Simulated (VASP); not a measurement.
Crystal: CrBr2.

```
CELL_PARAMETERS angstrom
3.74467 -1.83106 0.00000
3.74467 1.83106 0.00000
-0.72685 0.00000 6.46595
ATOMIC_POSITIONS crystal
Br 0.35423 0.35423 0.76677
Br 0.64577 0.64577 0.23323
Cr 0.00000 0.00000 0.00000
```

The cell is a database's computed one.

```yaml
Program: VASP 6.6.1
Task: relaxation of cell and atoms
Functional: PBEsol
Dispersion: rVV10
Potentials_or_basis: VASP PAW PBE potentials, release 64 (Br, Cr_pv)
Cutoff: 600 eV
k_mesh: 6 × 6 × 3
Occupations: fermi-dirac, width 0.05 eV
Spin: collinear spin, ferromagnetic start
Starting_moments: "[0.0, 0.0, 3.0] μB"
```

At the start: pressure -2.6 GPa; volume 29.56 Å³/atom.

Question: How do energy, volume and symmetry change on relaxing?

Answer: Over 24 steps the energy falls by 24.6 meV/atom and the volume is 25.82 Å³/atom (-12.6 %); space group C2/m (No. 12, to 0.05 Å); moment 4.00 μB per cell.

The path:
```tsv
step	energy change (eV)	largest force (eV/Å)	pressure (GPa)	volume (Å³)
1	0.0000	0.3678	-2.65	88.67
2	-0.0366	0.3714	0.99	82.54
3	-0.0455	0.1367	-0.24	84.32
4	-0.0527	0.1119	-0.21	83.45
5	-0.0642	0.0636	-0.07	81.53
6	-0.0641	0.0688	0.50	77.68
7	-0.0684	0.0409	0.13	79.68
8	-0.0702	0.0305	-0.32	79.84
9	-0.0702	0.0290	-0.31	79.84
10	-0.0714	0.0462	-0.04	79.17
11	-0.0714	0.0495	-0.03	79.14
12	-0.0714	0.0557	0.01	79.07
13	-0.0714	0.0514	-0.03	79.12
14	-0.0718	0.0475	-0.01	78.94
15	-0.0726	0.0357	0.03	78.41
16	-0.0730	0.0175	0.13	77.36
17	-0.0732	0.0263	-0.03	77.38
18	-0.0732	0.0249	-0.02	77.38
19	-0.0732	0.0218	0.00	77.38
20	-0.0734	0.0153	0.01	77.39
21	-0.0736	0.0197	0.05	77.40
22	-0.0737	0.0077	-0.07	77.55
23	-0.0737	0.0076	-0.06	77.53
24	-0.0738	0.0056	0.00	77.46
```

Final structure:
```
Br Cr
1.0
     3.49282   -1.79870    0.04779
     3.49282    1.79870    0.04779
    -0.59516    0.00000    6.15651
Br Cr
2 1
Cartesian
  1.9919 0.0000 4.7071
  4.3985 0.0000 1.5450
  0.0000 0.0000 0.0000
```

Caveat: the PAW data sets were made with another functional, which shifts forces and pressure a little.

Cost: the VASP run behind this (3 atoms in its input) needed 34 min (wall time) on one MPI rank of Intel Xeon 6975P-C (Granite Rapids). The command was `mpirun -np 1 vasp_std > vasp.out`. The host was shared with other jobs.
